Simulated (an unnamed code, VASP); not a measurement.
# Bi4I2O5 (P2_1) in two plane-wave programs

Wanted: the spread between two codes on one cell, functional and k mesh. Of the first pair: The structure shown is the start of the unnamed-code relaxation below; VASP solves that cell, so the two are compared at the walk's first step.

Method: plane waves, with VASP 6.6.1 beside it; PBEsol, in the unnamed code.

**1. The starting structure**

The cell holds 44 atoms: 16 Bi, 8 I and 20 O. Its edges and angles: a = 11.374 Å, b = 5.733 Å, c = 15.042 Å, α = 90.0°, β = 100.2°, γ = 90.0°.

**2. The unnamed code: relaxation, PBEsol**

The unnamed code runs on its default PAW (the set named soft_2) files.

The two programs are compared at the cell with which this relaxation starts, whose forces are those of its first step.

input.yaml

```yaml
crystal:
  lattice:
    - [11.3742244, 0.0, 0.0]
    - [0.0, 5.7328633, 0.0]
    - [-2.6521805, 0.0, 14.8064371]
  atoms:
    - { symbol: Bi, position: [0.22695867, 0.74880581, 0.14511515] }
    - { symbol: Bi, position: [0.77304133, 0.24880581, 0.85488485] }
    - { symbol: Bi, position: [0.37474496, 0.2498363, 0.29728793] }
    - { symbol: Bi, position: [0.62525504, 0.7498363, 0.70271207] }
    - { symbol: Bi, position: [0.27041796, 0.69715088, 0.88453617] }
    - { symbol: Bi, position: [0.72958204, 0.19715088, 0.11546383] }
    - { symbol: Bi, position: [0.41080691, 0.13617401, 0.04266383] }
    - { symbol: Bi, position: [0.58919309, 0.63617401, 0.95733617] }
    - { symbol: Bi, position: [0.57047473, 0.66510538, 0.21330853] }
    - { symbol: Bi, position: [0.42952527, 0.16510538, 0.78669147] }
    - { symbol: Bi, position: [0.73299914, 0.23617647, 0.36370464] }
    - { symbol: Bi, position: [0.26700086, 0.73617647, 0.63629536] }
    - { symbol: Bi, position: [0.92614155, 0.74641935, 0.5399705] }
    - { symbol: Bi, position: [0.07385845, 0.24641935, 0.4600295] }
    - { symbol: Bi, position: [0.09302202, 0.2437475, 0.70495993] }
    - { symbol: Bi, position: [0.90697798, 0.7437475, 0.29504007] }
    - { symbol: I, position: [0.22466094, 0.75220329, 0.38400749] }
    - { symbol: I, position: [0.77533906, 0.25220329, 0.61599251] }
    - { symbol: I, position: [0.39577511, 0.27415932, 0.55897805] }
    - { symbol: I, position: [0.60422489, 0.77415932, 0.44102195] }
    - { symbol: I, position: [0.0554653, 0.25013706, 0.22121099] }
    - { symbol: I, position: [0.12092656, 0.26214543, 0.9537334] }
    - { symbol: I, position: [0.87907344, 0.76214543, 0.0462666] }
    - { symbol: I, position: [0.9445347, 0.75013706, 0.77878901] }
    - { symbol: O, position: [0.31742703, 0.78279774, 0.03431451] }
    - { symbol: O, position: [0.68257297, 0.28279774, 0.96568549] }
    - { symbol: O, position: [0.36155587, 0.50679591, 0.19414988] }
    - { symbol: O, position: [0.63844413, 0.00679591, 0.80585012] }
    - { symbol: O, position: [0.35996378, 0.0060936, 0.19002295] }
    - { symbol: O, position: [0.64003622, 0.5060936, 0.80997705] }
    - { symbol: O, position: [0.55409758, 0.29847769, 0.28123089] }
    - { symbol: O, position: [0.44590242, 0.79847769, 0.71876911] }
    - { symbol: O, position: [0.57903407, 0.45702878, 0.09343721] }
    - { symbol: O, position: [0.42096593, 0.95702878, 0.90656279] }
    - { symbol: O, position: [0.58000797, 0.95392912, 0.08867763] }
    - { symbol: O, position: [0.41999203, 0.45392912, 0.91132237] }
    - { symbol: O, position: [0.07585101, 0.48733015, 0.58019378] }
    - { symbol: O, position: [0.92414899, 0.98733015, 0.41980622] }
    - { symbol: O, position: [0.0778539, 0.00625065, 0.58101057] }
    - { symbol: O, position: [0.9221461, 0.50625065, 0.41898943] }
    - { symbol: O, position: [0.75266779, 0.98221043, 0.26000446] }
    - { symbol: O, position: [0.24430003, 0.99582715, 0.74391863] }
    - { symbol: O, position: [0.75569997, 0.49582715, 0.25608137] }
    - { symbol: O, position: [0.24733221, 0.48221043, 0.73999554] }
basis:
  ecutwfc: 420
  xc_grid: 2
hamiltonian:
  xc: pbesol
kpoints:
  mp_grid: { grid: [3, 5, 2] }
scf:
  occupations: { method: fermi_dirac, width: 0.01 }
  max_iter: 150
output:
  forces: true
  stress: true
relax:
  f_tol: 0.01
  max_steps: 60
  cell: {}
checkpoint:
  write: "../pbesol.run"
  compress: false
  write_wavefunctions: false
  write_every: 100000
```

Run with:

```
$ dft run input.yaml --threads 8 --pin off --max-ram 13189MiB --backend cpu --events-out ev --progress --plain --runs-dir out
```

Numbers of over 12 decimals in the logs are rounded to 6 here.

Output:

```text
Engine: dft, x86_64-unknown-linux-gnu
Pseudopotentials: kind: paw
Pseudopotential: Bi, paw, valence charge 15, recommended cutoff 420 eV (normal), Bi.paw
Pseudopotential: I, paw, valence charge 17, recommended cutoff 420 eV (normal), I.paw
Pseudopotential: O, paw, valence charge 6, recommended cutoff 420 eV (normal), O.paw
Functional definition: PBEsol
  exchange = pbesol_x
  correlation = pbesol_c
Crystal: 44 atoms, lattice volume = 965.481 Å³
Basis set: ecut = 420 eV, 18867 PW (Γ), exchange–correlation on 160×80×216 points (8 copies of the dense FFT grid, shifted against one another)
Bands: 298, of which v1, the nominal top of the filled ones, is band 248 counted from 1 (247 counted from 0)
Symmetry: 2 space group operations
Space group: P21 (ITA 4), of the structure as read, at distance tolerance 9.9e-5 Å
k-points: 12 of 30 (time reversal used)
Non-local potential: Bi, projectors of the file, l = 0: 2, l = 1: 2, l = 2: 2, l = 3: 2
Non-local potential: I, projectors of the file, l = 0: 2, l = 1: 2, l = 2: 2, l = 3: 2
Non-local potential: O, projectors of the file, l = 0: 2, l = 1: 2, l = 2: 1
PAW form: soft (Blöchl's): semilocal exchange-correlation on the pseudo side does not see the compensation charge
PAW frozen core: Bi, regenerated for the run's functional, and the local potential with it (the file was generated under x = pbe(κ = 0.804, μ = 0.219515), c = pbe(β = 0.066725))
PAW frozen core: I, regenerated for the run's functional, and the local potential with it (the file was generated under x = pbe(κ = 0.804, μ = 0.219515), c = pbe(β = 0.066725))
PAW frozen core: O, regenerated for the run's functional, and the local potential with it (the file was generated under x = pbe(κ = 0.804, μ = 0.219515), c = pbe(β = 0.066725))
PAW one-centre angular grid: Bi, 590 points (default); XC on 64 Gauss nodes
PAW one-centre angular grid: I, 590 points (default); XC on 64 Gauss nodes
PAW one-centre angular grid: O, 110 points (default); XC on 64 Gauss nodes
Initial density: superposition of atomic densities (neutral atoms: chi_scale 0, normalization atom), corrected by the library's trained network
Initial wavefunctions: pseudopotential atomic-orbital guess
Functional: x = pbesol(κ = 0.804, μ = 0.123457), c = pbesol(β = 0.046)
SCF iter   1: F=—  HF=-266546.435836 eV  |F-HF|=—  |Δ(HF+E_count)|=         —  Δρ=1.12e-2  dr2=1.12e0  ethr=1.77e-3  ⟨swp⟩=6.0  Hψ=14544  notcnv=0  defer=75
preconditioner: auto → Resta (q_TF=auto, 2.442 Å⁻¹)  ε∞=3.1  [insulator: Δε(μ)=2.277 eV  Ē_g=16.921 eV  σ=0.010 eV  W_gap=1.00  n_scr=226 (ndim 8)  ℏωp=24.4 eV  f_vac=0.038  D(μ)=0.00/eV (n_scr^D=0)  ε∞_Penn≈3.1]
SCF iter   2: F=—  HF=-266546.237292 eV  |F-HF|=—  |Δ(HF+E_count)|=   1.99e-1  Δρ=5.05e-3  dr2=3.08e-1  ethr=2.25e-4  ⟨swp⟩=2.0  Hψ=5736  notcnv=0  defer=516
SCF iter   3: F=—  HF=-266546.185815 eV  |F-HF|=—  |Δ(HF+E_count)|=   5.15e-2  Δρ=1.17e-3  dr2=1.45e-2  ethr=6.21e-5  ⟨swp⟩=2.0  Hψ=4577  notcnv=0  defer=516
SCF iter   4: F=—  HF=-266546.185283 eV  |F-HF|=—  |Δ(HF+E_count)|=   5.32e-4  Δρ=4.47e-4  dr2=1.80e-3  ethr=2.92e-6  ⟨swp⟩=2.1  Hψ=4455  notcnv=0  defer=516
SCF iter   5: F=—  HF=-266546.185837 eV  |F-HF|=—  |Δ(HF+E_count)|=   5.54e-4  Δρ=3.35e-4  dr2=1.14e-3  ethr=3.62e-7  ⟨swp⟩=2.0  Hψ=5573  notcnv=0  defer=516
SCF iter   6: F=—  HF=-266546.185712 eV  |F-HF|=—  |Δ(HF+E_count)|=   1.24e-4  Δρ=6.76e-5  dr2=4.42e-5  ethr=2.30e-7  ⟨swp⟩=2.2  Hψ=4586  notcnv=0  defer=516
SCF iter   7: F=—  HF=-266546.185824 eV  |F-HF|=—  |Δ(HF+E_count)|=   1.12e-4  Δρ=2.26e-5  dr2=4.95e-6  ethr=8.91e-9  ⟨swp⟩=2.0  Hψ=4602  notcnv=0  defer=516
SCF iter   8: F=—  HF=-266546.185829 eV  |F-HF|=—  |Δ(HF+E_count)|=   5.12e-6  Δρ=1.70e-5  dr2=2.90e-6  ethr=9.97e-10  ⟨swp⟩=2.0  Hψ=4596  notcnv=0  defer=516
SCF iter   9: F=—  HF=-266546.185829 eV  |F-HF|=—  |Δ(HF+E_count)|=   7.46e-8  Δρ=5.60e-6  dr2=3.21e-7  ethr=5.85e-10  ⟨swp⟩=2.0  Hψ=4596  notcnv=0  defer=516
SCF iter  10: F=-266546.185829 eV  HF=-266546.185829 eV  |F-HF|=3.60e-8  |Δ(HF+E_count)|=   6.65e-8  Δρ=1.54e-6  dr2=2.85e-8  ethr=2.02e-11  ⟨swp⟩=4.0  Hψ=11836  notcnv=0
SCF 1 converged in 10 iterations: F = -266546.185829 eV  dr2 = 2.85e-8
  greatest PAW one-centre occupation: 0.999 electrons in one spin orbital (limit 2), on the I atom at site 16 (counted from 0), in its partial waves of l = 2
relax step   1: F+E_penalty+E_count = -266546.18582911 eV  Δ(F+E_penalty+E_count) = +0.000e0 eV  max|allowed force component| = 7.266e-2 eV/Å  Δτ_max = 0.0000 Å  P = -1.102 GPa  Ω = 965.481 Å³  (10 SCF iters, dr2 threshold 1.00e-7 eV, accepted)
Crystal: 44 atoms, lattice volume = 932.541 Å³
Basis set: ecut = 420 eV, 18201 PW (Γ), exchange–correlation on 160×80×216 points (8 copies of the dense FFT grid, shifted against one another)
Initial density: handed on by an earlier stage of this run
[...]
SCF iter   4: F=—  HF=-266546.317882 eV  |F-HF|=—  |Δ(HF+E_count)|=   1.58e-8  Δρ=4.31e-7  dr2=9.10e-10  ethr=5.17e-12  ⟨swp⟩=2.0  Hψ=5512  notcnv=0
SCF iter   5: F=-266546.317882 eV  HF=-266546.317882 eV  |F-HF|=5.82e-11  |Δ(HF+E_count)|=  1.16e-10  Δρ=1.76e-7  dr2=1.98e-10  ethr=1.00e-12  ⟨swp⟩=4.0  Hψ=11868  notcnv=0
SCF 12 converged in 5 iterations: F = -266546.317882 eV  dr2 = 1.98e-10
[...]
SCF converged after 5 iterations
Free energy (F): -266546.317882 eV
Harris-Foulkes:  -266546.317882 eV  (|F-HF|=5.82e-11)
Internal energy: -266546.317882 eV  (E = F + TS)
E sigma→0 (E₀):  -266546.317882 eV
Fermi energy:    9.407909 eV
--- Per-component energies (eV) ---
  E_band       = -4428.006397
  E_kinetic    = 9823.071083
  E_local      = -48849.244750  (includes V_loc(G=0)·N_el)
  E_nonlocal   = 9318.936611
  E_hartree    = 19575.170115
  E_xc         = -4885.233002
  E_vxc        = -5209.543853  (∫ρ·V_xc dr)
  E_paw        = -209096.500978  (= ΣΔE_a)
  E_vpaw       = -8661.605355  (= ΣTr[D̂ρ^β])
  E_aug_tail   = 0.040710  (compensation charges beyond the density's cutoff)
  E_ewald      = -42437.996601
  E_core_change = 5.438930  (= ΣΔE_core)
  E_smearing   = -0.000000  (= −TS)
  E_closure    = 0.000000  (closes the sum)
  Σ components = -266546.317882   (vs F -266546.317882, Δ=0.00e0)
--- Forces (eV/Å), atoms counted from 1 ---
  atom   1  Bi    -0.00015391     0.00082958     0.00069337
  atom   2  Bi     0.00015391     0.00082958    -0.00069337
  atom   3  Bi     0.00153300     0.00089239     0.00065845
  atom   4  Bi    -0.00153300     0.00089239    -0.00065845
  atom   5  Bi     0.00204366     0.00068223     0.00239633
  atom   6  Bi    -0.00204366     0.00068223    -0.00239633
  atom   7  Bi    -0.00153074     0.00229186     0.00148097
  atom   8  Bi     0.00153074     0.00229186    -0.00148097
  atom   9  Bi    -0.00301525    -0.00083592    -0.00156562
  atom  10  Bi     0.00301525    -0.00083592     0.00156562
  atom  11  Bi    -0.00562994     0.00126722    -0.00254044
  atom  12  Bi     0.00562994     0.00126722     0.00254044
  atom  13  Bi    -0.00257035     0.00019644     0.00085192
  atom  14  Bi     0.00257035     0.00019644    -0.00085192
  atom  15  Bi    -0.00006579    -0.00040883     0.00322595
  atom  16  Bi     0.00006579    -0.00040883    -0.00322595
  atom  17  I     -0.00000088    -0.00020430     0.00035234
  atom  18  I      0.00000088    -0.00020430    -0.00035234
  atom  19  I      0.00039326    -0.00043887    -0.00221908
  atom  20  I     -0.00039326    -0.00043887     0.00221908
  atom  21  I      0.00029990    -0.00050443    -0.00093230
  atom  22  I     -0.00253321    -0.00026666    -0.00086523
  atom  23  I      0.00253321    -0.00026666     0.00086523
  atom  24  I     -0.00029990    -0.00050443     0.00093230
[...]
atom  37  O     -0.00008620    -0.00098937    -0.00088531
  atom  38  O      0.00008620    -0.00098937     0.00088531
  atom  39  O     -0.00081072     0.00161679    -0.00018271
  atom  40  O      0.00081072     0.00161679     0.00018271
  atom  41  O      0.00186411    -0.00012600     0.00078704
  atom  42  O     -0.00074153    -0.00053912    -0.00201288
  atom  43  O      0.00074153    -0.00053912     0.00201288
  atom  44  O     -0.00186411    -0.00012600    -0.00078704
  max |Σ_I F_I| component: 1.21e-6 eV/Å
--- Stress (GPa, compression-positive) ---
       -0.006052      -0.000000       0.003913
       -0.000000       0.000262       0.000000
        0.003913       0.000000       0.001628
  P = ⅓ Tr σ = -0.0014 GPa (-0.014 kbar)
--- Relaxed structure (10 steps of the walk, 9 accepted, 2 SCFs on fresh bases) ---
  F+E_penalty+E_count = -266546.31788189 eV   max|allowed force component| = 5.630e-3 eV/Å   (the final SCF, on the basis selected at the relaxed cell)
  cell:  # Å, volume = 934.3209 Å³
    - [11.194606, 1.2433637768492822e-17, 0.055996]
    - [6.26683131453661e-18, 5.692623, -1.2439654688773535e-17]
    - [-2.537405, -3.5027476148654865e-17, 14.648687]
  atoms:
    - { symbol: Bi, position: [0.222059, 0.748298, 0.146880] }
    - { symbol: Bi, position: [0.777941, 0.248298, 0.853120] }
    - { symbol: Bi, position: [0.368962, 0.249926, 0.299131] }
    - { symbol: Bi, position: [0.631038, 0.749926, 0.700869] }
    - { symbol: Bi, position: [0.267794, 0.701605, 0.883553] }
    - { symbol: Bi, position: [0.732206, 0.201605, 0.116447] }
    - { symbol: Bi, position: [0.409023, 0.143394, 0.043358] }
    - { symbol: Bi, position: [0.590977, 0.643394, 0.956642] }
    - { symbol: Bi, position: [0.568515, 0.671372, 0.214274] }
    - { symbol: Bi, position: [0.431485, 0.171372, 0.785726] }
    - { symbol: Bi, position: [0.732102, 0.237169, 0.366383] }
    - { symbol: Bi, position: [0.267898, 0.737169, 0.633617] }
    - { symbol: Bi, position: [0.923411, 0.747078, 0.540519] }
    - { symbol: Bi, position: [0.076589, 0.247078, 0.459481] }
    - { symbol: Bi, position: [0.092157, 0.243637, 0.706441] }
    - { symbol: Bi, position: [0.907843, 0.743637, 0.293559] }
    - { symbol: I, position: [0.223661, 0.750743, 0.384344] }
    - { symbol: I, position: [0.776339, 0.250743, 0.615656] }
    - { symbol: I, position: [0.392810, 0.269161, 0.555121] }
    - { symbol: I, position: [0.607190, 0.769161, 0.444879] }
    - { symbol: I, position: [0.054536, 0.249175, 0.221608] }
    - { symbol: I, position: [0.117376, 0.260694, 0.951538] }
    - { symbol: I, position: [0.882624, 0.760694, 0.048462] }
    - { symbol: I, position: [0.945464, 0.749175, 0.778392] }
    - { symbol: O, position: [0.312407, 0.786347, 0.034343] }
    - { symbol: O, position: [0.687593, 0.286347, 0.965657] }
    - { symbol: O, position: [0.356910, 0.499501, 0.191943] }
    - { symbol: O, position: [0.643090, -0.000498591, 0.808057] }
    - { symbol: O, position: [0.360094, -0.000615703, 0.193169] }
    - { symbol: O, position: [0.639906, 0.499384, 0.806831] }
    - { symbol: O, position: [0.550902, 0.300301, 0.284722] }
    - { symbol: O, position: [0.449098, 0.800301, 0.715278] }
    - { symbol: O, position: [0.577906, 0.459425, 0.093336] }
    - { symbol: O, position: [0.422094, 0.959425, 0.906664] }
    - { symbol: O, position: [0.579864, 0.955332, 0.088533] }
    - { symbol: O, position: [0.420136, 0.455332, 0.911467] }
    - { symbol: O, position: [0.076445, 0.488807, 0.580409] }
    - { symbol: O, position: [0.923555, 0.988807, 0.419591] }
    - { symbol: O, position: [0.079222, 0.00490326, 0.581310] }
    - { symbol: O, position: [0.920778, 0.504903, 0.418690] }
    - { symbol: O, position: [0.750135, 0.979616, 0.260343] }
    - { symbol: O, position: [0.244660, 0.992933, 0.745033] }
    - { symbol: O, position: [0.755340, 0.492933, 0.254967] }
    - { symbol: O, position: [0.249865, 0.479616, 0.739657] }
```

Elapsed: 7.5 min, on 8 threads of Intel Xeon Platinum 8488C (Sapphire Rapids), shared host; peak memory 9.8 GiB.

Reading the cycles: dr2 is the Hartree energy of the density residual (eV), the measure of convergence; HF is the Harris–Foulkes estimate of the energy, which meets the free energy F at convergence.

(Part 1 of 2 ends here.)

[Lines on the potential files, build, host, timing and source positions are cut from VASP's logs without a mark.]

[Logs are printed without paths, hosts, clocks, repeated set-up lines and the standing remarks that a program may print on its own settings, such as how far it seeks lower states.]

[Hosts, paths, dates, database ids (printed as entryN), source tags and the programs' standing remarks are cut or masked in the printed files.]

[VASP runs that did not converge can be left out without a line of their own.]
